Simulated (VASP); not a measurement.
Wanted: the native input for a VASP 6.6.1 run.

- Task: single point
- Functional: PBEsol
- Potentials or basis: VASP PAW PBE potentials, release 64 (Ca_sv, Eu)
- Cutoff: 600 eV
- k mesh: 4 × 4 × 2
- Occupations: fermi-dirac, width 0.1 eV
- Spin: collinear spin, ferromagnetic start
- Starting moments: [0.0, 0.0, 0.0, 0.0, 0.0, 0.0, 7.0, 7.0] μB
- Dipole correction: no
- Further INCAR settings: ALGO = Normal; EDIFF = 1e-06; NBANDS = 61

The structure of Ca3Eu lies in POSCAR:

```
Ca3Eu
1.0
    5.6307940000      0.0000000000      0.0000000000
    0.0000000000      5.6307940000      0.0000000000
    0.0000000000      0.0000000000     11.2615890000
Ca Eu
6 2
Direct
    0.5000000000      0.0000000000      0.2500000000
    0.0000000000      0.5000000000      0.2500000000
    0.5000000000      0.5000000000      0.0000000000
    0.5000000000      0.0000000000      0.7500000000
    0.0000000000      0.5000000000      0.7500000000
    0.5000000000      0.5000000000      0.5000000000
    0.0000000000      0.0000000000      0.0000000000
    0.0000000000      0.0000000000      0.5000000000
```

One way to write it, as run:

INCAR

```
SYSTEM = Ca3Eu
  PREC = Accurate
  ENCUT = 600
  EDIFF = 1E-6
  ISMEAR = -1
  SIGMA = 0.1
  LREAL = .FALSE.
  LASPH = .TRUE.
  NELM = 200
  ALGO = Normal
  ISIF = 2
  LWAVE = .FALSE.
  LCHARG = .FALSE.
  ISPIN = 2
  MAGMOM = 0 0 0 0 0 0 7 7
  LORBIT = 11
  LMAXMIX = 6
  GGA = PS
  NBANDS = 61
  GGA_COMPAT = .FALSE.
  KPAR = 4
```

KPOINTS

```
regular mesh
0
G
  4 4 2
  0 0 0
```

Potentials or basis: VASP PAW PBE potentials, release 64 (Ca_sv, Eu).

Launch:

```console
$ cat potpaw_PBE.64/Ca_sv/POTCAR potpaw_PBE.64/Eu/POTCAR > POTCAR
$ mpirun -np 4 vasp_std > vasp.out
```

Results of the run:

```json
{
  "Pressure": "-1.3 GPa",
  "Net moment": "15.06 μB per cell",
  "Site moments": "Ca +0.02; Eu +6.67 μB",
  "Valence electrons inside the program's atomic spheres": "Ca 8.07; Eu 14.68"
}
```

Caveat: the highest band is partly filled, so the run has too few bands; the PAW data sets were made with another functional, which shifts forces and pressure a little.

Run time: 27 min on 4 MPI ranks on Oxide Virtual Turin-like Processor (shared host), peak memory 1 GiB a rank.
